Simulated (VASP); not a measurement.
# SrSnP (P4/nmm) in VASP: single point with PBEsol

Aim: the single point of SrSnP with PBEsol.

All numbers are computed with VASP 6.6.1; they aren't measurements. Logs are shortened: lines on timing, memory, paths and dates and some standing lists are left out, and cuts for length are marked.

**1. The cell of the first run**

The structure is tetragonal, space group P4/nmm (No. 129). The conventional cell has a = 4.321 Å, b = 4.321 Å, c = 8.888 Å, α = 90.00°, β = 90.00°, γ = 90.00°. Sr (site symmetry 4mm) has 5 P at 3.01 to 3.06 Å and 5 Sn at 3.42 to 3.94 Å within 4.0 Å. Sn (site symmetry 4mm) has 1 P at 2.46 Å and 4 Sn at 3.19 Å within 3.2 Å. Within 3.2 Å of P (site symmetry 4mm) lie 1 Sn at 2.46 Å and 5 Sr at 3.01 to 3.06 Å.

**2. Single point, PBEsol**

POSCAR

```
SrSnP
1.0
    4.3211963807      0.0000000000      0.0000000000
    0.0000000000      4.3211963807      0.0000000000
    0.0000000000      0.0000000000      8.8881107949
Sr Sn P
2 2 2
Direct
    0.0000000000      0.5000000000      0.6675255207
    0.5000000000      0.0000000000      0.3324744793
    0.5000000000      0.0000000000      0.9479529712
    0.0000000000      0.5000000000      0.0520470288
    0.0000000000      0.5000000000      0.3287222339
    0.5000000000      0.0000000000      0.6712777661
```

INCAR.step1

```
PREC = Accurate
ENCUT = 520
EDIFF = 1E-7
ISMEAR = 0
SIGMA = 0.1
LREAL = F
LASPH = T
NELM = 100
ALGO = Normal
ISIF = 2
LWAVE = F
LCHARG = T
GGA = PS
NBANDS = 38
```

KPOINTS.step1

```
regular mesh
0
Gamma
  8 8 4
```

INCAR.step2

```
PREC = Accurate
ENCUT = 520
EDIFF = 1E-7
ISMEAR = -5
SIGMA = 0.1
LREAL = F
LASPH = T
NELM = 100
ALGO = Normal
ISIF = 2
LWAVE = F
LCHARG = F
GGA = PS
LORBIT = 11
NEDOS = 1001
ICHARG = 11
```

KPOINTS.step2

```
regular mesh
0
Gamma
  12 12 6
```

Potentials or basis: VASP PAW PBE potentials, release 64 (Sr_sv, Sn_d, P).

Run with:

```console
cat potpaw_PBE.64/Sr_sv/POTCAR potpaw_PBE.64/Sn_d/POTCAR potpaw_PBE.64/P/POTCAR > POTCAR
cp INCAR.step1 INCAR
cp KPOINTS.step1 KPOINTS
mpirun -np 1 vasp_std > vasp.out
cp INCAR.step2 INCAR
cp KPOINTS.step2 KPOINTS
mpirun -np 1 vasp_std > vasp.out
```

OUTCAR:

```text
PREC = Accurate
   ENCUT = 520
   EDIFF = 1E-7
   ISMEAR = -5
   LREAL = F
   LASPH = T
   NELM = 100
   ISIF = 2
   GGA = PS
   LORBIT = 11
   ICHARG = 11

 ion  position               nearest neighbor table
   1  0.000  0.500  0.668-   5 3.01   6 3.06   6 3.06   6 3.06   6 3.06   4 3.42   3 3.94   3 3.94
                             3 3.94   3 3.94   2 4.27   2 4.27   2 4.27   2 4.27
   2  0.500  0.000  0.332-   6 3.01   5 3.06   5 3.06   5 3.06   5 3.06   3 3.42   4 3.94   4 3.94
                             4 3.94   4 3.94   1 4.27   1 4.27   1 4.27   1 4.27
   3  0.500  0.000  0.948-   6 2.46   4 3.19   4 3.19   4 3.19   4 3.19   2 3.42   1 3.94   1 3.94
                             1 3.94   1 3.94
   4  0.000  0.500  0.052-   5 2.46   3 3.19   3 3.19   3 3.19   3 3.19   1 3.42   2 3.94   2 3.94
                             2 3.94   2 3.94
   5  0.000  0.500  0.329-   4 2.46   1 3.01   2 3.06   2 3.06   2 3.06   2 3.06
   6  0.500  0.000  0.671-   3 2.46   2 3.01   1 3.06   1 3.06   1 3.06   1 3.06

  LATTYP: Found a simple tetragonal cell.
 ALAT       =     4.3211963807
 C/A-ratio  =     2.0568634267

  Lattice vectors:

 A1 = (   4.3211963807,   0.0000000000,   0.0000000000)
 A2 = (   0.0000000000,   4.3211963807,   0.0000000000)
 A3 = (   0.0000000000,   0.0000000000,   8.8881107949)

Analysis of symmetry for initial positions (statically):
=====================================================================
 Subroutine PRICEL returns:
 Original cell was already a primitive cell.

 Routine SETGRP: Setting up the symmetry group for a
 simple tetragonal supercell.

 Subroutine GETGRP returns: Found 16 space group operations
 (whereof  8 operations were pure point group operations)
 out of a pool of 16 trial point group operations.

The static configuration has the point symmetry D_2d.
 The point group associated with its full space group is D_4h.

Analysis of symmetry for dynamics (positions and initial velocities):
=====================================================================
 Subroutine PRICEL returns:
 Original cell was already a primitive cell.

 Routine SETGRP: Setting up the symmetry group for a
 simple tetragonal supercell.

 Subroutine GETGRP returns: Found 16 space group operations
 (whereof  8 operations were pure point group operations)
 out of a pool of 16 trial point group operations.

The dynamic configuration has the point symmetry D_2d.
 The point group associated with its full space group is D_4h.

 Subroutine INISYM returns: Found 16 space group operations
 (whereof  8 operations are pure point group operations),
 and found     1 'primitive' translations

----------------------------------------------------------------------------------------

                                     Primitive cell

  volume of cell :     165.9654

  direct lattice vectors                    reciprocal lattice vectors
     4.321196381  0.000000000  0.000000000     0.231417393  0.000000000  0.000000000
     0.000000000  4.321196381  0.000000000     0.000000000  0.231417393  0.000000000
     0.000000000  0.000000000  8.888110795     0.000000000  0.000000000  0.112509849

  length of vectors
     4.321196381  4.321196381  8.888110795     0.231417393  0.231417393  0.112509849

  position of ions in fractional coordinates (direct lattice)
     0.000000000  0.500000000  0.667525521
     0.500000000  0.000000000  0.332474479
     0.500000000  0.000000000  0.947952971
     0.000000000  0.500000000  0.052047029
     0.000000000  0.500000000  0.328722234
     0.500000000  0.000000000  0.671277766

  ion indices of the primitive-cell ions
   primitive index   ion index
                 1           1
                 2           2
                 3           3
                 4           4
                 5           5
                 6           6

----------------------------------------------------------------------------------------

 KPOINTS: regular mesh

Automatic generation of k-mesh.
 Grid dimensions read from file:
 generate k-points for:   12   12    6

 Generating k-lattice:

  Cartesian coordinates                     Fractional coordinates (reciprocal lattice)
     0.019284783  0.000000000  0.000000000     0.083333333  0.000000000  0.000000000
     0.000000000  0.019284783  0.000000000     0.000000000  0.083333333  0.000000000
     0.000000000  0.000000000  0.018751641     0.000000000  0.000000000  0.166666667

  Length of vectors
     0.019284783  0.019284783  0.018751641

  Shift w.r.t. Gamma in fractional coordinates (k-lattice)
     0.000000000  0.000000000  0.000000000

 TETIRR: Found   1296 inequivalent tetrahedra from     5184

 Subroutine IBZKPT returns following result:
 ===========================================

 Found    112 irreducible k-points:

 Following reciprocal coordinates:
            Coordinates               Weight
  0.000000  0.000000  0.000000      1.000000
  0.083333  0.000000  0.000000      4.000000
  0.166667  0.000000  0.000000      4.000000
  0.250000  0.000000  0.000000      4.000000
  0.333333  0.000000  0.000000      4.000000
  0.416667  0.000000  0.000000      4.000000
[... 16 lines left out ...]
  0.333333  0.333333  0.000000      4.000000
  0.416667  0.333333  0.000000      8.000000
 [... further k-points ...]
   k-points           NKPTS =    112   k-points in BZ     NKDIM =    112   number of bands    NBANDS=     34
   number of dos      NEDOS =   1001   number of ions     NIONS =      6
   total plane-waves  NPLWV =  71680
   dimension x,y,z NGX =    32 NGY =   32 NGZ =   70
   dimension x,y,z NGXF=    64 NGYF=   64 NGZF=  140
   ions per type =               2   2   2
   NGX,Y,Z   is equivalent  to a cutoff of  12.31, 12.31, 13.09 a.u.
   NGXF,Y,Z  is equivalent  to a cutoff of  24.62, 24.62, 26.19 a.u.
 SYSTEM =  unknown system
   PREC   = accura    normal or accurate (medium, high low for compatibility)
   ISTART =      0    job   : 0-new  1-cont  2-samecut
   ICHARG =     11    charge: 1-file 2-atom 10-const
   ISPIN  =      1    spin polarized calculation?
   LNONCOLLINEAR =      F non collinear calculations
   LSORBIT =      F    spin-orbit coupling
   LASPH  =      T    aspherical Exc in radial PAW
   ENCUT  =  520.0 eV  38.22 Ry    6.18 a.u.   8.03  8.03 16.53*2*pi/ulx,y,z
   NELM   =    100;   NELMIN=  2; NELMDL=  0     # of ELM steps
   EDIFF  = 0.1E-06   stopping-criterion for ELM
   LREAL  =      F    real-space projection
   EDIFFG = 0.1E-05   stopping-criterion for IOM
   NSW    =      0    number of steps for IOM
   IBRION =     -1    ionic relax: 0-MD 1-quasi-New 2-CG
   NFREE  =      0    steps in history (QN), initial steepest desc. (CG)
   ISIF   =      2    stress and relaxation
   ISYM   =      2    0-nonsym 1-usesym 2-fastsym
   POTIM  = 0.5000    time-step for ionic-motion
   TEBEG  =    0.0;   TEEND  =   0.0 temperature during run
   PSTRESS=    0.0 pullay stress
   NELECT =      58.0000    total number of electrons
   NUPDOWN=      -1.0000    fix difference up-down
   EMIN   =  10.00;   EMAX   =-10.00  energy-range for DOS
   EFERMI =   0.00;   METHOD = LEGACY
   ISMEAR =    -5;   SIGMA  =   0.10  broadening in eV -4-tet -1-fermi 0-gaus
   EFERMI_NEDOS =   21; number of points for ismear=-14 and -15
   IALGO  =     38    algorithm
   IMIX   =      4    mixing-type and parameters
     AMIX     =   0.40;   BMIX     =  1.00
     AMIX_MAG =   1.60;   BMIX_MAG =  1.00
  volume/ion in A,a.u.               =      27.66       186.66
  Fermi-wavevector in a.u.,A,eV,Ry     =   1.153130  2.179100 18.091792  1.329709
  Thomas-Fermi vector in A             =   2.289776
   LORBIT       =     11    0 simple, 1 ext, 2 COOP (PROOUT), +10 PAW based schemes
   GGA     = PS    functional components
   LHFCALC =     F    Hartree Fock is set to
   AEXX    =    0.0000 exact exchange contribution
   IVDW    =     0    specifies the selected vdW correction
   LEPSILON=     F    determine dielectric tensor
   LRPA    =     F    only Hartree local field effects (RPA)
 non-spin polarized calculation
 Fermi weights with tetrahedron method with Bloechl corrections
  energy-cutoff  :      520.00
  volume of cell :      165.97
 maximum number of plane-waves:      4544

 number of electron      58.0000010 magnetization

 Free energy of the ion-electron system (eV)
  ---------------------------------------------------
  ext. energy  EPLUGINS =         0.00000000
  ---------------------------------------------------
  free energy    TOTEN  =       -28.28618190 eV

  energy without entropy =      -28.28618190  energy(sigma->0) =      -28.28618190

 E-fermi :   4.7154     XC(G=0):  -9.5460

 val. band max:        4.7777475632   @ k =   0.2500   0.0000   0.0000
 cond. band min:       4.6263576745   @ k =   0.5000   0.1667   0.3333
 fundamental gap:     -0.1513898887
 Fermi energy:         4.7153880406

 k-point     1 :       0.0000    0.0000    0.0000
  band No.  band energies     occupation
      1     -30.0293      2.00000
      2     -30.0174      2.00000
      3     -16.8455      2.00000
      4     -16.7707      2.00000
      5     -16.7111      2.00000
      6     -16.6721      2.00000
[... 26 lines left out ...]
     33       7.4088      0.00000
     34       8.2056      0.00000

 k-point     2 :       0.0833    0.0000    0.0000
  band No.  band energies     occupation
      1     -30.0288      2.00000
      2     -30.0173      2.00000
      3     -16.8428      2.00000
      4     -16.7678      2.00000
      5     -16.7127      2.00000
      6     -16.6770      2.00000
[... 26 lines left out ...]
     33       7.3721      0.00000
     34       8.4133      0.00000

 k-point     3 :       0.1667    0.0000    0.0000
  band No.  band energies     occupation
      1     -30.0272      2.00000
      2     -30.0169      2.00000
      3     -16.8346      2.00000
      4     -16.7596      2.00000
      5     -16.7167      2.00000
      6     -16.6870      2.00000
[... 26 lines left out ...]
     33       7.3216      0.00000
     34       8.3352      0.00000

 k-point     4 :       0.2500    0.0000    0.0000
  band No.  band energies     occupation
      1     -30.0250      2.00000
      2     -30.0166      2.00000
      3     -16.8211      2.00000
      4     -16.7473      2.00000
      5     -16.7214      2.00000
      6     -16.6971      2.00000
[... 26 lines left out ...]
     33       7.5553      0.00000
     34       7.9053      0.00000

 k-point     5 :       0.3333    0.0000    0.0000
  band No.  band energies     occupation
      1     -30.0225      2.00000
      2     -30.0165      2.00000
      3     -16.8028      2.00000
      4     -16.7341      2.00000
      5     -16.7253      2.00000
      6     -16.7035      2.00000
[... 621 lines left out ...]
 k-point    22 :       0.5000    0.2500    0.0000
  band No.  band energies     occupation
      1     -30.0158      2.00000
      2     -30.0158      2.00000
      3     -16.7578      2.00000
      4     -16.7578      2.00000
      5     -16.6972      2.00000
      6     -16.6972      2.00000
[... 26 lines left out ...]
     33       8.1181      0.00000
     34       8.1185      0.00000

 k-point    23 :       0.3333    0.3333    0.0000
  band No.  band energies     occupation
      1     -30.0173      2.00000
      2     -30.0143      2.00000
      3     -16.7731      2.00000
      4     -16.7464      2.00000
      5     -16.7044      2.00000
      6     -16.7032      2.00000
[... 26 lines left out ...]
     33       7.7876      0.00000
     34       7.9491      0.00000

 k-point    24 :       0.4167    0.3333    0.0000
  band No.  band energies     occupation
      1     -30.0157      2.00000
      2     -30.0141      2.00000
      3     -16.7634      2.00000
      4     -16.7515      2.00000
      5     -16.6938      2.00000
      6     -16.6917      2.00000
[... 26 lines left out ...]
     33       7.6080      0.00000
     34       7.8509      0.00000

 [... further k-points ...]

------------------------ aborting loop because EDIFF is reached ----------------------------------------

  FORCE on cell =-STRESS in cart. coord.  units (eV):
  Direction    XX          YY          ZZ          XY          YZ          ZX
  --------------------------------------------------------------------------------------
  -------------------------------------------------------------------------------------
  Total       -0.0026107     -0.0026107     -0.1007054      0.0000000      0.0000000      0.0000000
  in kB       -0.0252029     -0.0252029     -0.9721780      0.0000000      0.0000000      0.0000000
  external PRESSURE =      -0.3408613 kB  Pullay stress =       0.0000000 kB

 VOLUME and BASIS-vectors are now :
 -----------------------------------------------------------------------------
  energy-cutoff  :      520.00
  volume of cell :      165.97
      direct lattice vectors                 reciprocal lattice vectors
     4.321196381  0.000000000  0.000000000     0.231417393  0.000000000  0.000000000
     0.000000000  4.321196381  0.000000000     0.000000000  0.231417393  0.000000000
     0.000000000  0.000000000  8.888110795     0.000000000  0.000000000  0.112509849

 POSITION                                       TOTAL-FORCE (eV/Angst)
 -----------------------------------------------------------------------------------
      0.00000      2.16060      5.93304         0.000000      0.000000      0.005863
      2.16060      0.00000      2.95507        -0.000000      0.000000     -0.005863
      2.16060      0.00000      8.42551         0.000000      0.000000     -0.007052
      0.00000      2.16060      0.46260        -0.000000      0.000000      0.007052
      0.00000      2.16060      2.92172         0.000000      0.000000     -0.002240
      2.16060      0.00000      5.96639        -0.000000      0.000000      0.002240
 -----------------------------------------------------------------------------------
    total drift:                                0.000000      0.000000      0.000000

  FREE ENERGIE OF THE ION-ELECTRON SYSTEM (eV)
  ---------------------------------------------------
  free  energy   TOTEN  =       -28.2861819006 eV

  energy  without entropy=      -28.2861819006  energy(sigma->0) =      -28.28618190

 total charge

# of ion       s       p       d       tot
------------------------------------------
    1        2.013   5.752   0.234   7.999
    2        2.013   5.752   0.234   7.999
    3        1.208   1.067   9.985  12.260
    4        1.208   1.067   9.985  12.260
    5        1.038   1.485   0.000   2.523
    6        1.038   1.485   0.000   2.523
--------------------------------------------------
tot          8.520  16.607  20.437  45.564
```

Run time: 6.7 min. Hardware: 1 thread of Intel Xeon 6975P-C (Granite Rapids), shared host; peak memory 0.67 GiB.

Results:

- Valence electrons inside the program's atomic spheres: Sr 8.00; Sn 12.26; P 2.52

Caveat: the PAW data sets were made with another functional, which shifts forces and pressure a little; spin-orbit coupling is left out, which moves the levels of the heavy elements.
